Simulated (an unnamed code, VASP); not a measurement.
# Ti28Si19O94 (undercooled, nearly rigid 60TiO2-40SiO2 (mol %) at 1500 K): VASP beside the unnamed code

One calculation is typed for both programs; each brings its own data sets. How far apart do they land? The cell is taken from a series of runs on this material, whose earlier steps may have relaxed, scaled, displaced or heated it; both programs get it as it stands.

Calculated with the unnamed code; plane waves, with VASP 6.6.1 beside it; revPBE.

**1. Starting point**

The cell holds 141 atoms: 28 Ti, 19 Si and 94 O. Its edges and angles: a = 12.901 Å, b = 12.901 Å, c = 12.901 Å, α = 90.0°, β = 90.0°, γ = 90.0°. As first built, before any earlier steps moved the atoms or strained the cell (in the runner's words): 141 atoms (28 Ti, 19 Si, 94 O) placed at random at 2.96 g/cm^3, melted at 4000 K for 10 ps at fixed volume with the Morse and Coulomb pair potential with partial charges (Pedone, Malavasi, Menziani, Cormack and Segre, J. Phys. Chem. B 110, 11780 (2006)). Snapshot at the end of a hold of 10 ps at 1500 K and zero pressure.

**2. The unnamed code: single point, revPBE**

The unnamed code runs on its default PAW (the set named soft_2) files.

A single point takes one fixed geometry, so differences don't come from the geometry; what else differs is listed under the comparison.

input.yaml reads:

```yaml
crystal:
  lattice:
    - [12.90086, 0.0, 0.0]
    - [0.0, 12.90086, 0.0]
    - [0.0, 0.0, 12.90086]
  atoms:
    - { symbol: Ti, position: [0.50137, 0.91934, 0.83233] }
    - { symbol: Ti, position: [0.81094, 0.68322, 0.68406] }
    - { symbol: Ti, position: [0.51243, 0.11742, 0.10007] }
    - { symbol: Ti, position: [0.32727, 0.85922, 0.31743] }
    - { symbol: Ti, position: [0.68524, 0.29624, 0.90678] }
    - { symbol: Ti, position: [0.93638, 0.82848, 0.30964] }
    - { symbol: Ti, position: [0.48001, 0.83685, 0.0904] }
    - { symbol: Ti, position: [0.09882, 0.9409, 0.0169] }
    - { symbol: Ti, position: [0.11362, 0.32142, 0.99677] }
    - { symbol: Ti, position: [0.82469, 0.27782, 0.5773] }
    - { symbol: Ti, position: [0.98449, 0.05946, 0.4034] }
    - { symbol: Ti, position: [0.90401, 0.45747, 0.22417] }
    - { symbol: Ti, position: [0.78408, 0.6518, 0.36798] }
    - { symbol: Ti, position: [0.61055, 0.8412, 0.32131] }
    - { symbol: Ti, position: [0.62414, 0.48717, 0.52729] }
    - { symbol: Ti, position: [0.10352, 0.48138, 0.57223] }
    - { symbol: Ti, position: [0.62602, 0.86207, 0.5958] }
    - { symbol: Ti, position: [0.25052, 0.71775, 0.10363] }
    - { symbol: Ti, position: [0.27029, 0.94845, 0.8243] }
    - { symbol: Ti, position: [0.59314, 0.44676, 0.11238] }
    - { symbol: Ti, position: [0.45224, 0.19072, 0.76382] }
    - { symbol: Ti, position: [0.23691, 0.29625, 0.35559] }
    - { symbol: Ti, position: [0.35122, 0.32737, 0.10244] }
    - { symbol: Ti, position: [0.93392, 0.86516, 0.82067] }
    - { symbol: Ti, position: [0.73446, 0.63293, 0.9897] }
    - { symbol: Ti, position: [0.07438, 0.24836, 0.7372] }
    - { symbol: Ti, position: [0.22772, 0.68879, 0.50231] }
    - { symbol: Ti, position: [0.54505, 0.57621, 0.77338] }
    - { symbol: Si, position: [0.10717, 0.60938, 0.28504] }
    - { symbol: Si, position: [0.71408, 0.04312, 0.94917] }
[... 105 atom lines left out ...]
    - { symbol: O, position: [0.40834, 0.03831, 0.80008] }
    - { symbol: O, position: [0.15928, 0.16244, 0.67084] }
    - { symbol: O, position: [0.8578, 0.97356, 0.76149] }
    - { symbol: O, position: [0.59932, 0.54518, 0.6488] }
    - { symbol: O, position: [0.20418, 0.9971, 0.92958] }
    - { symbol: O, position: [0.45778, 0.9886, 0.09918] }
kpoints:
  mp_grid: { grid: [1, 1, 1] }
hamiltonian:
  xc: revpbe
scf:
  occupations: { method: gaussian, width: 0.05 }
output:
  forces: true
```

The run is started by

```
> dft run input.yaml --threads 8 --pin off --max-ram 15872MiB --backend cpu --events-out ev --progress --plain --runs-dir out
```

Numbers of over 12 decimals in the logs are rounded to 6 here.

Output:

```text
Engine: dft, aarch64-unknown-linux-gnu
Pseudopotentials: kind: paw
Pseudopotential: Ti, paw, valence charge 12, recommended cutoff 420 eV (normal), Ti.paw
Pseudopotential: Si, paw, valence charge 4, recommended cutoff 420 eV (normal), Si.paw
Pseudopotential: O, paw, valence charge 6, recommended cutoff 420 eV (normal), O.paw
Functional definition: revPBE
  parameter kappa = 1.245
  parameter beta = 0.066725
  exchange = pbe_x(kappa = kappa, mu = beta*pi^2/3)
  correlation = pbe_c(beta = beta)
Crystal: 141 atoms, lattice volume = 2147.118 Å³
Basis set: ecut = 420 eV, 41923 PW (Γ), exchange–correlation on 180×180×180 points (8 copies of the dense FFT grid, shifted against one another)
Bands: 629, of which v1, the nominal top of the filled ones, is band 488 counted from 1 (487 counted from 0)
Symmetry: 1 space group operations
Space group: P1 (ITA 1), of the structure as read, at distance tolerance 1.3e-4 Å
k-points: 1
Non-local potential: Ti, projectors of the file, l = 0: 3, l = 1: 2, l = 2: 3, l = 3: 1
Non-local potential: Si, projectors of the file, l = 0: 2, l = 1: 2, l = 2: 2
Non-local potential: O, projectors of the file, l = 0: 2, l = 1: 2, l = 2: 1
PAW form: soft (Blöchl's): semilocal exchange-correlation on the pseudo side does not see the compensation charge
PAW frozen core: Ti, regenerated for the run's functional, and the local potential with it (the file was generated under x = pbe(κ = 0.804, μ = 0.219515), c = pbe(β = 0.066725))
PAW frozen core: Si, regenerated for the run's functional, and the local potential with it (the file was generated under x = pbe(κ = 0.804, μ = 0.219515), c = pbe(β = 0.066725))
PAW frozen core: O, regenerated for the run's functional, and the local potential with it (the file was generated under x = pbe(κ = 0.804, μ = 0.219515), c = pbe(β = 0.066725))
PAW one-centre angular grid: Ti, 590 points (default); XC on 64 Gauss nodes
PAW one-centre angular grid: Si, 110 points (default); XC on 64 Gauss nodes
PAW one-centre angular grid: O, 110 points (default); XC on 64 Gauss nodes
Initial density: superposition of atomic densities (neutral atoms: chi_scale 0, normalization atom), corrected by the library's trained network
Initial wavefunctions: pseudopotential atomic-orbital guess
Functional: x = revpbe(κ = 1.245, μ = 0.219515), c = pbe(β = 0.066725)
SCF iter   1: F=—  HF=-135797.751574 eV  |F-HF|=—  |Δ(HF+E_count)|=         —  Δρ=5.73e-3  dr2=9.85e-1  ethr=1.77e-3  ⟨swp⟩=6.0  Hψ=2411  notcnv=0  defer=83
preconditioner: auto → Resta (q_TF=auto, 2.392 Å⁻¹)  ε∞=4.9  [insulator: Δε(μ)=1.380 eV  Ē_g=11.143 eV  σ=0.050 eV  W_gap=1.00  n_scr=484 (ndim 8)  ℏωp=22.0 eV  f_vac=0.212  D(μ)=0.00/eV (n_scr^D=0)  ε∞_Penn≈4.9]
SCF iter   2: F=—  HF=-135797.667702 eV  |F-HF|=—  |Δ(HF+E_count)|=   8.39e-2  Δρ=3.78e-3  dr2=2.98e-1  ethr=1.01e-4  ⟨swp⟩=3.0  Hψ=1224  notcnv=0  defer=135
SCF iter   3: F=—  HF=-135797.660618 eV  |F-HF|=—  |Δ(HF+E_count)|=   7.08e-3  Δρ=2.31e-3  dr2=1.65e-1  ethr=3.06e-5  ⟨swp⟩=3.0  Hψ=990  notcnv=0  defer=72
automatic band count: iteration 3 solves 566 bands in place of 629: the levels show a gap, and the empty bands left out lie too high to hold charge; the band table lists the bands solved (type scf.n_extra_bands for more)
SCF iter   4: F=—  HF=-135797.658374 eV  |F-HF|=—  |Δ(HF+E_count)|=   2.24e-3  Δρ=1.17e-3  dr2=4.75e-2  ethr=1.69e-5  ⟨swp⟩=3.0  Hψ=989  notcnv=0  defer=72
SCF iter   5: F=—  HF=-135797.658291 eV  |F-HF|=—  |Δ(HF+E_count)|=   8.39e-5  Δρ=4.69e-4  dr2=7.26e-3  ethr=4.86e-6  ⟨swp⟩=2.0  Hψ=1145  notcnv=0  defer=72
SCF iter   6: F=—  HF=-135797.659854 eV  |F-HF|=—  |Δ(HF+E_count)|=   1.56e-3  Δρ=2.66e-4  dr2=1.83e-3  ethr=7.44e-7  ⟨swp⟩=2.0  Hψ=950  notcnv=0  defer=72
SCF iter   7: F=—  HF=-135797.661069 eV  |F-HF|=—  |Δ(HF+E_count)|=   1.22e-3  Δρ=1.48e-4  dr2=5.46e-4  ethr=1.87e-7  ⟨swp⟩=2.0  Hψ=931  notcnv=0  defer=72
SCF iter   8: F=—  HF=-135797.661358 eV  |F-HF|=—  |Δ(HF+E_count)|=   2.89e-4  Δρ=6.76e-5  dr2=1.20e-4  ethr=5.59e-8  ⟨swp⟩=2.0  Hψ=944  notcnv=0  defer=72
SCF iter   9: F=—  HF=-135797.661376 eV  |F-HF|=—  |Δ(HF+E_count)|=   1.79e-5  Δρ=3.29e-5  dr2=3.05e-5  ethr=1.23e-8  ⟨swp⟩=2.0  Hψ=978  notcnv=0  defer=72
SCF iter  10: F=—  HF=-135797.661491 eV  |F-HF|=—  |Δ(HF+E_count)|=   1.15e-4  Δρ=2.16e-5  dr2=1.26e-5  ethr=3.12e-9  ⟨swp⟩=2.0  Hψ=978  notcnv=0  defer=72
SCF iter  11: F=—  HF=-135797.661492 eV  |F-HF|=—  |Δ(HF+E_count)|=   1.15e-6  Δρ=1.06e-5  dr2=2.87e-6  ethr=1.29e-9  ⟨swp⟩=2.0  Hψ=978  notcnv=0  defer=72
SCF iter  12: F=—  HF=-135797.661492 eV  |F-HF|=—  |Δ(HF+E_count)|=   6.90e-8  Δρ=5.66e-6  dr2=8.12e-7  ethr=2.95e-10  ⟨swp⟩=2.0  Hψ=944  notcnv=0  defer=72
SCF iter  13: F=—  HF=-135797.661492 eV  |F-HF|=—  |Δ(HF+E_count)|=   1.17e-7  Δρ=4.56e-6  dr2=5.83e-7  ethr=8.32e-11  ⟨swp⟩=2.0  Hψ=982  notcnv=0  defer=72
[...]
SCF iter  15: F=-135797.661492 eV  HF=-135797.661492 eV  |F-HF|=4.31e-9  |Δ(HF+E_count)|=   1.97e-8  Δρ=1.07e-6  dr2=3.04e-8  ethr=1.02e-11  ⟨swp⟩=3.0  Hψ=1546  notcnv=0
SCF 1 converged in 15 iterations: F = -135797.661492 eV  dr2 = 3.04e-8
  greatest PAW one-centre occupation: 0.999 electrons in one spin orbital (limit 2), on the Ti atom at site 8 (counted from 0), in its partial waves of l = 0
SCF converged after 15 iterations
Free energy (F): -135797.661492 eV
Harris-Foulkes:  -135797.661492 eV  (|F-HF|=4.31e-9)
Internal energy: -135797.661492 eV  (E = F + TS)
E sigma→0 (E₀):  -135797.661492 eV
Fermi energy:    4.366764 eV
--- Per-component energies (eV) ---
  E_band       = -10391.423271
  E_kinetic    = 25133.030654
  E_local      = -92583.247853  (includes V_loc(G=0)·N_el)
  E_nonlocal   = 4989.896399
  E_hartree    = 36695.625322
  E_xc         = -10790.152468
  E_vxc        = -13213.425219  (∫ρ·V_xc dr)
  E_paw        = -54144.642028  (= ΣΔE_a)
  E_vpaw       = -8109.160376  (= ΣTr[D̂ρ^β])
  E_aug_tail   = 0.236420  (compensation charges beyond the density's cutoff)
  E_ewald      = -45095.534827
  E_core_change = -2.873113  (= ΣΔE_core)
  E_smearing   = -0.000000  (= −TS)
  E_closure    = 0.000000  (closes the sum)
  Σ components = -135797.661492   (vs F -135797.661492, Δ=0.00e0)
--- Forces (eV/Å), atoms counted from 1 ---
  atom   1  Ti     1.46794871     3.14743620     0.85134085
  atom   2  Ti    -0.73479159     4.25579686     0.05362646
  atom   3  Ti     0.35169999    -3.86640723     2.76980081
  atom   4  Ti     1.04868421    -4.96067944    -3.17241078
  atom   5  Ti     0.27981546     0.42202711     2.40445216
  atom   6  Ti     2.64826984    -4.69029705    -4.40847088
  atom   7  Ti     0.87805559     2.42263436     2.77485150
  atom   8  Ti     2.30122112    -2.42676100    -0.19966722
  atom   9  Ti    -2.37053411    -1.00321986    -1.39238233
  atom  10  Ti    -3.15126832     4.44932054    -4.00720206
  atom  11  Ti     1.49008477     2.03424438     0.41144829
  atom  12  Ti     2.61090242     0.13044617     2.70057550
  atom  13  Ti    -3.14605660    -1.89312703     0.07117880
  atom  14  Ti    -3.68026880    -0.40794533    -0.68384096
  atom  15  Ti    -2.15524761    -2.90203695     0.64721352
  atom  16  Ti     2.57187790     2.34627249     1.52064435
  atom  17  Ti    -3.05550597     1.77335110    -0.75466454
  atom  18  Ti    -0.77483031     1.01427442     3.00118447
  atom  19  Ti    -2.85632882     7.99851543    -1.62913396
  atom  20  Ti    -0.42492315     2.26775351     0.17545424
  atom  21  Ti     3.05460127     0.94321166     0.38229603
  atom  22  Ti     3.44741011     1.27511565     0.49975278
  atom  23  Ti     3.38299068     0.83466486     1.31150731
  atom  24  Ti    -0.20169856     1.53250637    -4.72982824
[...]
atom 134  O      1.61617586    -1.41250987     0.29180775
  atom 135  O     -0.96432487    -2.66093315    -2.06886528
  atom 136  O     -0.46172183     1.60774327     0.01598152
  atom 137  O      0.58977309    -0.19190852    -0.40719474
  atom 138  O     -0.11819502     2.78126905     0.00930693
  atom 139  O      1.10123180     0.46272394     0.36010576
  atom 140  O     -0.57440234    -0.24284996     2.30848713
  atom 141  O     -0.85536458    -1.14228433     0.77953843
  max |Σ_I F_I| component: 5.36e-5 eV/Å
```

It took 26 s on 8 threads of Arm Neoverse V2, shared host; peak memory 3.4 GiB.

**3. VASP: single point, revPBE**

The same cell, functional, mesh and smearing now go to VASP, with its own data sets.

Lines of VASP's logs that name or quote its potential files are left out.

INCAR reads:

```
SYSTEM = Ti28Si19O94
PREC = Accurate
ENCUT = 520
EDIFF = 1E-06
NELM = 120
ISMEAR = 0
SIGMA = 0.05
LREAL = Auto
ALGO = Normal
GGA = RE
NBANDS = 586
LASPH = .TRUE.
LORBIT = 11
LWAVE = .FALSE.
LCHARG = .FALSE.
ISIF = 2
GGA_COMPAT = .FALSE.
EFERMI = MIDGAP
```

POSCAR reads:

```
Ti28Si19O94
1.0
   12.9008600000      0.0000000000      0.0000000000
    0.0000000000     12.9008600000      0.0000000000
    0.0000000000      0.0000000000     12.9008600000
Ti Si O
28 19 94
Direct
    0.5013700000      0.9193400000      0.8323300000
    0.8109400000      0.6832200000      0.6840600000
    0.5124300000      0.1174200000      0.1000700000
    0.3272700000      0.8592200000      0.3174300000
    0.6852400000      0.2962400000      0.9067800000
    0.9363800000      0.8284800000      0.3096400000
    0.4800100000      0.8368500000      0.0904000000
    0.0988200000      0.9409000000      0.0169000000
    0.1136200000      0.3214200000      0.9967700000
    0.8246900000      0.2778200000      0.5773000000
    0.9844900000      0.0594600000      0.4034000000
    0.9040100000      0.4574700000      0.2241700000
    0.7840800000      0.6518000000      0.3679800000
    0.6105500000      0.8412000000      0.3213100000
    0.6241400000      0.4871700000      0.5272900000
    0.1035200000      0.4813800000      0.5722300000
    0.6260200000      0.8620700000      0.5958000000
    0.2505200000      0.7177500000      0.1036300000
    0.2702900000      0.9484500000      0.8243000000
    0.5931400000      0.4467600000      0.1123800000
    0.4522400000      0.1907200000      0.7638200000
    0.2369100000      0.2962500000      0.3555900000
    0.3512200000      0.3273700000      0.1024400000
    0.9339200000      0.8651600000      0.8206700000
    0.7344600000      0.6329300000      0.9897000000
    0.0743800000      0.2483600000      0.7372000000
    0.2277200000      0.6887900000      0.5023100000
    0.5450500000      0.5762100000      0.7733800000
    0.1071700000      0.6093800000      0.2850400000
    0.7140800000      0.0431200000      0.9491700000
[... 105 atom lines left out ...]
    0.4083400000      0.0383100000      0.8000800000
    0.1592800000      0.1624400000      0.6708400000
    0.8578000000      0.9735600000      0.7614900000
    0.5993200000      0.5451800000      0.6488000000
    0.2041800000      0.9971000000      0.9295800000
    0.4577800000      0.9886000000      0.0991800000
```

KPOINTS reads:

```
Automatic mesh
0
Gamma
1 1 1
0 0 0
```

Potentials, in the order of the species: Ti_sv, Si and O (PBE family, release 64).

The run is started by

```
> export OMP_NUM_THREADS=3
> mpirun -np 1 vasp_gam
```

Output:

```text
[banner, memory and clock lines left out]
running    1 mpi-ranks, on    1 nodes
[...]
Offloading initialized ...    1 GPUs detected
[...]
|                                                                             |
|               ----> ADVICE to this user running VASP <----                  |
|                                                                             |
|     You enforced a specific xc type in the INCAR file but a different       |
|     [... a line on the potential file left out ...]
|     I HOPE YOU KNOW WHAT YOU ARE DOING!                                     |
|                                                                             |

 LDA part: xc-table for (Slater+PW92), standard interpolation
 POSCAR, INCAR and KPOINTS ok, starting setup
[...]
entering main loop
       N       E                     dE             d eps       ncg     rms          rms(c)
DAV:   1     0.163065264964E+05    0.16307E+05   -0.54520E+05  1172   0.186E+03
DAV:   2     0.221409010623E+04   -0.14092E+05   -0.13283E+05  1236   0.556E+02
DAV:   3    -0.107890308259E+04   -0.32930E+04   -0.31738E+04  1348   0.253E+02
DAV:   4    -0.139024644744E+04   -0.31134E+03   -0.31020E+03  1608   0.856E+01
[...]
DAV:  20    -0.111694145076E+04    0.11220E-04   -0.42856E-05  1512   0.124E-02    0.739E-03
DAV:  21    -0.111694144829E+04    0.24667E-05   -0.11014E-05  1528   0.612E-03    0.448E-03
DAV:  22    -0.111694144732E+04    0.97148E-06   -0.13961E-06   856   0.281E-03
   1 F= -.11169414E+04 E0= -.11169414E+04  d E =-.118780E-35
```

OUTCAR, selected parts (step 3):

```text
  FREE ENERGIE OF THE ION-ELECTRON SYSTEM (eV)
  ---------------------------------------------------
  free  energy   TOTEN  =     -1116.9414473223 eV

  energy  without entropy=    -1116.9414473223  energy(sigma->0) =    -1116.94144732
```

The run ends at a pressure of 7.10 GPa, with forces up to 8.7 eV/Å.

**4. Comparison**

Known differences besides the potentials themselves: the cutoff is 420 eV in the unnamed code and 520 eV in VASP (PREC = Accurate, projectors in real space); the unnamed code makes its cores anew for this functional, VASP keeps those of its PBE data sets. Total energies have different zeros and are not compared.

Both answers:

```tsv
quantity	unnamed code	VASP	difference
gap on the k mesh (eV)	0.909	0.893	+0.016
```

Forces on 9 of the 141 atoms, those with the largest forces and the largest differences (eV/Å; atoms numbered as in POSCAR):

```tsv
atom	unnamed code x, y, z	VASP x, y, z
Ti6	2.648, -4.690, -4.408	2.673, -4.730, -4.468
Ti10	-3.151, 4.449, -4.007	-3.178, 4.526, -4.121
Ti19	-2.856, 7.999, -1.629	-2.828, 8.031, -1.595
Ti27	-3.442, -3.649, 1.665	-3.483, -3.776, 1.730
Si30	-6.154, -4.347, 3.113	-6.147, -4.329, 3.125
O51	-1.453, -1.204, -1.099	-1.542, -1.276, -1.206
O89	-1.945, -5.619, 5.073	-1.972, -5.760, 5.192
O98	5.665, 0.443, 5.273	5.651, 0.475, 5.303
O120	6.082, 1.410, -2.572	6.109, 1.419, -2.585
```

The forces differ by 35 meV/Å r.m.s., which is 1.6 % of the r.m.s. force of 2.176 eV/Å (both taken over all components). A gap on the mesh is an upper bound, since the band edges may lie between its points.

**5. Summary of results**

```json
{"r.m.s. force difference (single point, revPBE)": "1.6 % of the r.m.s. force"}
```

**Reading.** The r.m.s. force difference is 1.6 % of the r.m.s. force (single point, revPBE), within the 3 % picked in this series as the mark of a large difference. Such differences can come from data sets, numerical settings and the points named under the comparisons, not from the functional's error against experiment.

[Lines on the potential files, build, host, timing and source positions are cut from VASP's logs without a mark.]

[Logs are printed without paths, hosts, clocks, repeated set-up lines and the standing remarks that a program may print on its own settings, such as how far it seeks lower states.]

[Hosts, paths, dates, database ids (printed as entryN), source tags and the programs' standing remarks are cut or masked in the printed files.]

[VASP runs that did not converge can be left out without a line of their own.]
